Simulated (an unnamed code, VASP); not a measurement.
# Cs3Cl4O12 in two plane-wave programs

Wanted: the spread between two codes on one cell, functional and k mesh. The structure shown is the end of the VASP relaxation below.

Calculated with the unnamed code; plane waves, with VASP 6.6.1 beside it; single point at PBEsol.

## (1) The starting structure

The cell holds 19 atoms: 3 Cs, 4 Cl and 12 O. Its edges and angles: a = 7.840 Å, b = 7.840 Å, c = 7.840 Å, α = 108.5°, β = 108.5°, γ = 108.5°. It derives from CsClO3. Nearest the centre at fractional (0.251, 0.251, 0.001): O19 at 2.26 Å, O10 at 2.26 Å, Cs1 at 2.31 Å, O16 at 2.58 Å, O8 at 2.58 Å, Cl4 at 3.10 Å, Cl7 at 3.23 Å, Cl6 at 3.23 Å.

## (2) VASP: relaxation, PBEsol

This run makes the geometry at which the two programs are then compared.

Lines of VASP's logs that name or quote its potential files are left out.

INCAR reads:

```
SYSTEM = Cs3Cl4O12
PREC = Normal
ENCUT = 400
EDIFF = 1E-05
NELM = 120
ISMEAR = 0
SIGMA = 0.05
LREAL = Auto
ALGO = Fast
GGA = PS
NBANDS = 92
ISPIN = 2
MAGMOM = 0.6 0 0 0 0 0 0 0 0 0.6 0 0 0 0 0 0 0 0 0.6
LORBIT = 11
LWAVE = .FALSE.
LCHARG = .FALSE.
NCORE = 3
IBRION = 2
NSW = 60
ISIF = 2
EDIFFG = -0.05
POTIM = 0.25
MAXMIX = 40
ISYM = 0
```

POSCAR reads:

```
Cs3Cl4O12
1.0
   -6.3619313138     -3.6730627566      2.7381922631
    6.3619313138     -3.6730627566      2.7381922631
    0.0000000000      7.3461255132      2.7381922631
Cs Cl O
3 4 12
Direct
    0.5002669009      0.5012436492      0.0028004660
    0.5030198104      0.9991889584      0.5033899290
    0.0018182931      0.5002908472      0.5025555550
    0.4627449318      0.4645572906      0.4646128875
    0.9645431079      0.9606518006      0.4598571865
    0.9621892491      0.4621462196      0.9620738105
    0.4631366864      0.9642304064      0.9618026393
    0.5264519249      0.3364106623      0.3403246396
    0.0277050377      0.8345396694      0.3336803562
    0.0260479733      0.3361750390      0.8361828080
    0.5217487975      0.8365736546      0.8311716375
    0.3344076975      0.3397910828      0.5279769430
    0.8372998865      0.8341745183      0.5218460857
    0.8336307503      0.3343407563      0.0224427561
    0.3358636562      0.8351048627      0.0228788107
    0.3349072435      0.5242257406      0.3343905635
    0.8355337182      0.0250349441      0.3372388845
    0.8337270281      0.5219425333      0.8336024784
    0.3381976820      0.0291749801      0.8369077803
```

KPOINTS reads:

```
Automatic mesh
0
Gamma
2 2 2
0 0 0
```

Potentials, in the order of the species: Cs_sv, Cl and O (PBE family, release 64).

Command:

```sh
mpirun -np 3 vasp_std
```

Numbers of over 12 decimals in the logs are rounded to 6 here.

The program printed:

```text
[banner, memory and clock lines left out]
running    3 mpi-ranks, on    1 nodes
 distrk:  each k-point on    3 cores,    1 groups
 distr:  one band on    3 cores,    1 groups

 POSCAR found type information on POSCAR CsClO
 POSCAR found :  3 types and      19 ions
|                                                                             |
|               ----> ADVICE to this user running VASP <----                  |
|                                                                             |
|     You enforced a specific xc type in the INCAR file but a different       |
|     [... a line on the potential file left out ...]
|     I HOPE YOU KNOW WHAT YOU ARE DOING!                                     |
|                                                                             |

 LDA part: xc-table for (Slater+PW92), standard interpolation
 POSCAR, INCAR and KPOINTS ok, starting setup
 FFT: planning ... GRIDC
 FFT: planning ... GRID_SOFT
 FFT: planning ... GRID
 WAVECAR not read
 entering main loop
       N       E                     dE             d eps       ncg     rms          rms(c)
DAV:   1     0.839846403611E+03    0.83985E+03   -0.53304E+04  2976   0.101E+03
DAV:   2    -0.321127008825E+02   -0.87196E+03   -0.84060E+03  3808   0.262E+02
DAV:   3    -0.100335442117E+03   -0.68223E+02   -0.67607E+02  3576   0.794E+01
DAV:   4    -0.101428315943E+03   -0.10929E+01   -0.10859E+01  3928   0.102E+01
DAV:   5    -0.101447546705E+03   -0.19231E-01   -0.19198E-01  3616   0.138E+00    0.881E+01
RMM:   6    -0.839236675601E+02    0.17524E+02   -0.55505E+01  2944   0.188E+01    0.540E+01
RMM:   7    -0.845686113240E+02   -0.64494E+00   -0.66897E+00  2944   0.730E+00    0.250E+01
RMM:   8    -0.842478695571E+02    0.32074E+00   -0.14070E+00  2944   0.379E+00    0.864E+00
RMM:   9    -0.843531289081E+02   -0.10526E+00   -0.60435E-01  2946   0.217E+00    0.579E+00
RMM:  10    -0.842451407900E+02    0.10799E+00   -0.12018E-01  2959   0.101E+00    0.457E+00
RMM:  11    -0.842180427339E+02    0.27098E-01   -0.36341E-02  2968   0.536E-01    0.344E+00
RMM:  12    -0.842056514257E+02    0.12391E-01   -0.29904E-02  2944   0.463E-01    0.181E+00
RMM:  13    -0.842051746395E+02    0.47679E-03   -0.61506E-03  2946   0.238E-01    0.115E+00
RMM:  14    -0.842091052421E+02   -0.39306E-02   -0.37896E-03  2948   0.182E-01    0.117E+00
RMM:  15    -0.842086921313E+02    0.41311E-03   -0.98801E-03  2993   0.272E-01    0.105E+00
RMM:  16    -0.842101939994E+02   -0.15019E-02   -0.30546E-03  2946   0.169E-01    0.705E-01
RMM:  17    -0.842102501545E+02   -0.56155E-04   -0.77988E-04  2940   0.891E-02    0.414E-01
RMM:  18    -0.842100634194E+02    0.18674E-03   -0.27455E-04  2897   0.460E-02    0.180E-01
RMM:  19    -0.842100985886E+02   -0.35169E-04   -0.14860E-04  2854   0.370E-02    0.171E-01
RMM:  20    -0.842101175832E+02   -0.18995E-04   -0.27055E-04  2926   0.505E-02    0.141E-01
RMM:  21    -0.842101565506E+02   -0.38967E-04   -0.47462E-05  2539   0.248E-02    0.436E-02
RMM:  22    -0.842101697935E+02   -0.13243E-04   -0.40699E-05  2425   0.200E-02    0.573E-02
RMM:  23    -0.842101738006E+02   -0.40071E-05   -0.81284E-06  1923   0.104E-02
   1 F= -.84210174E+02 E0= -.84202432E+02  d E =-.842102E+02  mag=    -0.9766
[... from here on, the cycles between the ionic steps are left out ...]
   2 F= -.84217983E+02 E0= -.84210353E+02  d E =-.780923E-02  mag=    -0.9809
  16 F= -.84238755E+02 E0= -.84230785E+02  d E =-.444481E-02  mag=    -0.9767
  17 F= -.84239944E+02 E0= -.84231772E+02  d E =-.563386E-02  mag=    -0.9776
  18 F= -.84240269E+02 E0= -.84232162E+02  d E =-.595947E-02  mag=    -0.9773
  19 F= -.84241775E+02 E0= -.84233596E+02  d E =-.150512E-02  mag=    -0.9775
  20 F= -.84241898E+02 E0= -.84233700E+02  d E =-.162817E-02  mag=    -0.9775
  21 F= -.84241911E+02 E0= -.84233707E+02  d E =-.164141E-02  mag=    -0.9774
  22 F= -.84242183E+02 E0= -.84233974E+02  d E =-.271877E-03  mag=    -0.9775
  23 F= -.84242546E+02 E0= -.84234327E+02  d E =-.634919E-03  mag=    -0.9776
  24 F= -.84242745E+02 E0= -.84234525E+02  d E =-.198858E-03  mag=    -0.9777
  25 F= -.84243054E+02 E0= -.84234834E+02  d E =-.508264E-03  mag=    -0.9782
  26 F= -.84243366E+02 E0= -.84235139E+02  d E =-.312364E-03  mag=    -0.9785
 ZBRENT: can't locate minimum, use default step
 trial-energy change:   -0.000312  1 .order   -0.000293   -0.000306   -0.000280
 step:   2.1916(harm=  6.6497)  dis= 0.00745  next Energy=   -84.244908 (dE=-0.185E-02)
 bond charge predicted
       N       E                     dE             d eps       ncg     rms          rms(c)
DAV:   1    -0.842434577962E+02   -0.85756E-04   -0.36521E-01  2944   0.202E+00    0.270E-01
RMM:   2    -0.842439922852E+02   -0.53449E-03   -0.69045E-03  2944   0.276E-01    0.105E-01
RMM:   3    -0.842440722493E+02   -0.79964E-04   -0.77218E-04  2984   0.915E-02    0.483E-02
RMM:   4    -0.842440867100E+02   -0.14461E-04   -0.14117E-04  3015   0.344E-02    0.351E-02
RMM:   5    -0.842440867627E+02   -0.52687E-07   -0.21610E-05  2067   0.158E-02
  27 F= -.84244087E+02 E0= -.84235848E+02  d E =-.103269E-02  mag=    -0.9792
 curvature:  -5.33 expect dE=-0.160E-02 dE for cont linesearch -0.276E-03
 trial: gam= 0.13066 g(F)=  0.300E-03 g(S)=  0.000E+00 ort = 0.315E-03 (trialstep = 0.877E+00)
 search vector abs. value=  0.415E-03
 reached required accuracy - stopping structural energy minimisation
```

OUTCAR, selected parts (step 2):

```text
ion  position               nearest neighbor table
   1  0.500  0.501  0.003-
   2  0.503  0.999  0.503-
   3  0.002  0.500  0.503-
   4  0.463  0.465  0.465-   8 1.49  12 1.49  16 1.49
   5  0.965  0.961  0.460-  13 1.48   9 1.48  17 1.49
   6  0.962  0.462  0.962-  18 1.48  14 1.49  10 1.49
   7  0.463  0.964  0.962-  19 1.48  11 1.48  15 1.49
   8  0.526  0.336  0.340-   4 1.49
   9  0.028  0.835  0.334-   5 1.48
  10  0.026  0.336  0.836-   6 1.49
  11  0.522  0.837  0.831-   7 1.48
  12  0.334  0.340  0.528-   4 1.49
  13  0.837  0.834  0.522-   5 1.48
  14  0.834  0.334  0.022-   6 1.49
  15  0.336  0.835  0.023-   7 1.49
  16  0.335  0.524  0.334-   4 1.49
  17  0.836  0.025  0.337-   5 1.49
  18  0.834  0.522  0.834-   6 1.48
  19  0.338  0.029  0.837-   7 1.48

 Found      8 irreducible k-points:

   k-points           NKPTS =      8   k-points in BZ     NKDIM =      8   number of bands    NBANDS=     92

   dimension x,y,z NGX =    40 NGY =   40 NGZ =   40
   dimension x,y,z NGXF=    80 NGYF=   80 NGZF=   80

   ENCUT  =  400.0 eV  29.40 Ry    5.42 a.u.  12.78 12.78 12.78*2*pi/ulx,y,z

   NELECT =     127.0000    total number of electrons

 k-points in reciprocal lattice and weights: Automatic mesh
   0.00000000  0.00000000  0.00000000       0.125
   0.50000000 -0.00000000  0.00000000       0.125
  -0.00000000  0.50000000  0.00000000       0.125
   0.00000000  0.00000000  0.50000000       0.125
   0.50000000  0.50000000  0.00000000       0.125
   0.50000000  0.00000000  0.50000000       0.125
   0.00000000  0.50000000  0.50000000       0.125
   0.50000000  0.50000000  0.50000000       0.125

 average (electrostatic) potential at core
       1 -48.9269       2 -48.9260       3 -48.9244       4-100.7608       5-100.7221
       6-100.7346       7-100.7354       8 -75.2272       9 -75.1570      10 -75.1693
      11 -75.1296      12 -75.2287      13 -75.1132      14 -75.1731      15 -75.1707
      16 -75.2281      17 -75.1556      18 -75.1337      19 -75.1746

 E-fermi :  -0.7949

 spin component 1
 k-point     1 :       0.0000    0.0000    0.0000
  band No.  band energies     occupation
    ...
     60      -1.0985      1.00000
     61      -1.0934      1.00000
     62      -0.8327      0.85740
     63      -0.8180      0.74303
     64      -0.8177      0.73995
     65       4.9921      0.00000
     66       5.0052      0.00000
     67       5.0078      0.00000
     68       5.1570      0.00000
     69       5.1656      0.00000
    ...

 k-point     2 :       0.5000   -0.0000    0.0000
  band No.  band energies     occupation
    ...
     58      -1.1797      1.00000
     59      -1.1290      1.00000
     60      -1.1284      1.00000
     61      -0.9696      1.00000
     62      -0.9116      0.99951
     63      -0.7609      0.16780
     64      -0.7459      0.08276
     65       5.0179      0.00000
     66       5.1399      0.00000
     67       5.2815      0.00000
    ...

 k-point     3 :      -0.0000    0.5000    0.0000
  band No.  band energies     occupation
    ...
     58      -1.1779      1.00000
     59      -1.1319      1.00000
     60      -1.1278      1.00000
     61      -0.9684      1.00000
     62      -0.9127      0.99957
     63      -0.7629      0.18224
     64      -0.7451      0.07929
     65       5.0186      0.00000
     66       5.1463      0.00000
     67       5.2772      0.00000
    ...

 k-point     4 :       0.0000    0.0000    0.5000
  band No.  band energies     occupation
    ...
     58      -1.1860      1.00000
     59      -1.1362      1.00000
     60      -1.1155      1.00000
     61      -0.9648      1.00000
     62      -0.9153      0.99967
     63      -0.7631      0.18402
     64      -0.7452      0.07969
     65       5.0151      0.00000
     66       5.1444      0.00000
     67       5.2793      0.00000
    ...

 k-point     5 :       0.5000    0.5000    0.0000
  band No.  band energies     occupation
    ...
     60      -1.1135      1.00000
     61      -0.9066      0.99921
     62      -0.8867      0.99529
     63      -0.8447      0.92051
     64      -0.8186      0.74827
     65       5.0297      0.00000
     66       5.1640      0.00000
     67       5.4240      0.00000
     68       5.4648      0.00000
     69       5.5226      0.00000
    ...

 k-point     6 :       0.5000    0.0000    0.5000
  band No.  band energies     occupation
    ...
     60      -1.1057      1.00000
     61      -0.9103      0.99945
     62      -0.8828      0.99351
     63      -0.8448      0.92084
     64      -0.8174      0.73778
     65       5.0310      0.00000
     66       5.1646      0.00000
     67       5.4236      0.00000
     68       5.4587      0.00000
     69       5.5254      0.00000
    ...

  Total       -7.0391655     -6.9393659     -7.6048028      0.0242309      0.0019095     -0.0169090
  in kB      -29.3764452    -28.9599531    -31.7370113      0.1011224      0.0079687     -0.0705659
  external PRESSURE =     -30.0244699 kB  Pullay stress =       0.0000000 kB

  energy-cutoff  :      400.00
  volume of cell :      383.91
      direct lattice vectors                 reciprocal lattice vectors
    -6.361931314 -3.673062757  2.738192263    -0.078592486 -0.045375393  0.121734817
     6.361931314 -3.673062757  2.738192263     0.078592486 -0.045375393  0.121734817
     0.000000000  7.346125513  2.738192263     0.000000000  0.090750786  0.121734817

 POSITION                                       TOTAL-FORCE (eV/Angst)
 -----------------------------------------------------------------------------------
      0.00351     -3.67287      2.77105         0.001856      0.031544     -0.012190
     -3.17782      1.81725      2.76378         0.004764      0.006119     -0.011501
      3.18086      1.83182      2.75887        -0.026701     -0.003146     -0.003712
      0.00068      0.00993      3.86789         0.001515     -0.015399     -0.037822
     -0.01257     -3.64670      6.51917         0.010919     -0.001447     -0.036237
     -3.14571      1.82273      6.51456        -0.022849     -0.010806      0.005552
      3.15172      1.80907      6.51941        -0.011685      0.005699     -0.003147
     -1.20966     -0.68742      3.33816         0.022979      0.010019      0.016197
      5.13581     -0.68812      3.29191        -0.004956     -0.034583      0.017857
      1.98870      4.80169      3.29211         0.008307     -0.000051      0.013199
      1.97749      1.13019      5.90246         0.001831     -0.004872     -0.007051
      0.00273      1.40641      3.33833        -0.006027     -0.013852      0.010454
     -0.01648     -2.28986      5.90363         0.019086      0.033045     -0.001844
     -3.16191     -4.11554      3.28625         0.008333      0.001649      0.006466
      3.16470     -4.12819      3.29306         0.009934     -0.001668      0.011326
      1.20856     -0.68976      3.33769        -0.009193     -0.000944      0.017123
     -5.16007     -0.68572      3.28839        -0.013653     -0.008498      0.024467
     -1.97051      1.14251      5.90029        -0.002490      0.006805     -0.011835
     -1.98191      4.79009      3.29815         0.008031      0.000386      0.002697
 -----------------------------------------------------------------------------------
    total drift:                               -0.010333     -0.003555     -0.024737

  FREE ENERGIE OF THE ION-ELECTRON SYSTEM (eV)
  ---------------------------------------------------
  free  energy   TOTEN  =       -84.2440867627 eV

  energy  without entropy=      -84.2276085087  energy(sigma->0) =      -84.23584764

 reached required accuracy - stopping structural energy minimisation

 total charge
# of ion       s       p       d       tot
------------------------------------------
    1        1.851   4.708   0.024   6.583
    2        1.851   4.708   0.024   6.583
    3        1.851   4.708   0.025   6.583
    4        1.603   3.139   0.000   4.743
    5        1.601   3.146   0.000   4.747
    6        1.601   3.146   0.000   4.747
    7        1.601   3.146   0.000   4.747
    8        1.625   3.459   0.000   5.085
    9        1.627   3.458   0.000   5.084
   10        1.627   3.457   0.000   5.083
   11        1.627   3.458   0.000   5.085
   12        1.625   3.460   0.000   5.085
   13        1.627   3.459   0.000   5.086
   14        1.627   3.457   0.000   5.084
   15        1.627   3.457   0.000   5.084
   16        1.625   3.460   0.000   5.085
   17        1.627   3.457   0.000   5.083
   18        1.627   3.457   0.000   5.085
   19        1.627   3.457   0.000   5.084
--------------------------------------------------
tot         31.477  68.197   0.073  99.747

 magnetization (x)
# of ion       s       p       d       tot
------------------------------------------
    1       -0.000  -0.003  -0.000  -0.003
    2       -0.000  -0.003  -0.000  -0.003
    3       -0.000  -0.003  -0.000  -0.003
    4       -0.007  -0.024   0.000  -0.031
    5       -0.007  -0.026   0.000  -0.033
    6       -0.007  -0.027   0.000  -0.034
    7       -0.008  -0.027   0.000  -0.034
    8       -0.000  -0.050   0.000  -0.050
    9       -0.000  -0.051   0.000  -0.051
   10       -0.000  -0.053   0.000  -0.053
   11       -0.000  -0.050   0.000  -0.050
   12       -0.000  -0.049   0.000  -0.050
   13       -0.000  -0.049   0.000  -0.049
   14       -0.000  -0.052   0.000  -0.052
   15       -0.000  -0.053   0.000  -0.053
   16       -0.000  -0.050   0.000  -0.050
   17       -0.000  -0.051   0.000  -0.052
   18       -0.000  -0.049   0.000  -0.050
   19       -0.000  -0.052   0.000  -0.053
--------------------------------------------------
tot         -0.035  -0.721  -0.000  -0.756

[... 6 further parts left out ...]
```

CONTCAR:

```
Cs3Cl4O12
   1.00000000000000
    -6.3619313138000004   -3.6730627565999998    2.7381922631000002
     6.3619313138000004   -3.6730627565999998    2.7381922631000002
     0.0000000000000000    7.3461255131999996    2.7381922631000002
  Cs              Cl              O
     3     4    12
Direct
     0.5037158033180419    0.5042668187042194    0.0040180440345939
     0.5037422068844771    0.0042366697510089    0.5013642465815897
     0.0027393818123110    0.5027232756445591    0.5020896904249349
     0.4703522603585182    0.4704588653903811    0.4717579583642239
     0.9600684680636863    0.9580924665898601    0.4626690037012825
     0.9575703251162355    0.4631120136482514    0.9584625618055195
     0.4638506861966868    0.9592537513961198    0.9578142214495208
     0.5326328875183149    0.3424924169014869    0.3439863701547347
     0.0283281334856387    0.8356007084760937    0.3382929720658241
     0.0265897975217943    0.3391830438222566    0.8365218104519399
     0.5118356640774085    0.8226673282936061    0.8211003443845621
     0.3423605635606363    0.3427891575064446    0.5340247281397719
     0.8238758721628930    0.8212848082973844    0.5108699966853530
     0.8352979155145038    0.3382931616659494    0.0265629151693983
     0.3394760750838068    0.8369189871951070    0.0262433760551182
     0.3426272340114709    0.5325946400007957    0.3437163142844545
     0.8369696773416549    0.0258837263890838    0.3380825120747722
     0.8212963052752223    0.5115618047999640    0.8219548190538007
     0.3399111179967017    0.0283839710274211    0.8362043324186045
```

The PAW data sets were made with PBE, which is usual practice but a small mismatch for other functionals.

[end of part 1 of 2]

[Lines on the potential files, build, host, timing and source positions are cut from VASP's logs without a mark.]

[Logs are printed without paths, hosts, clocks, repeated set-up lines and the standing remarks that a program may print on its own settings, such as how far it seeks lower states.]

[Hosts, paths, dates, database ids (printed as entryN), source tags and the programs' standing remarks are cut or masked in the printed files.]
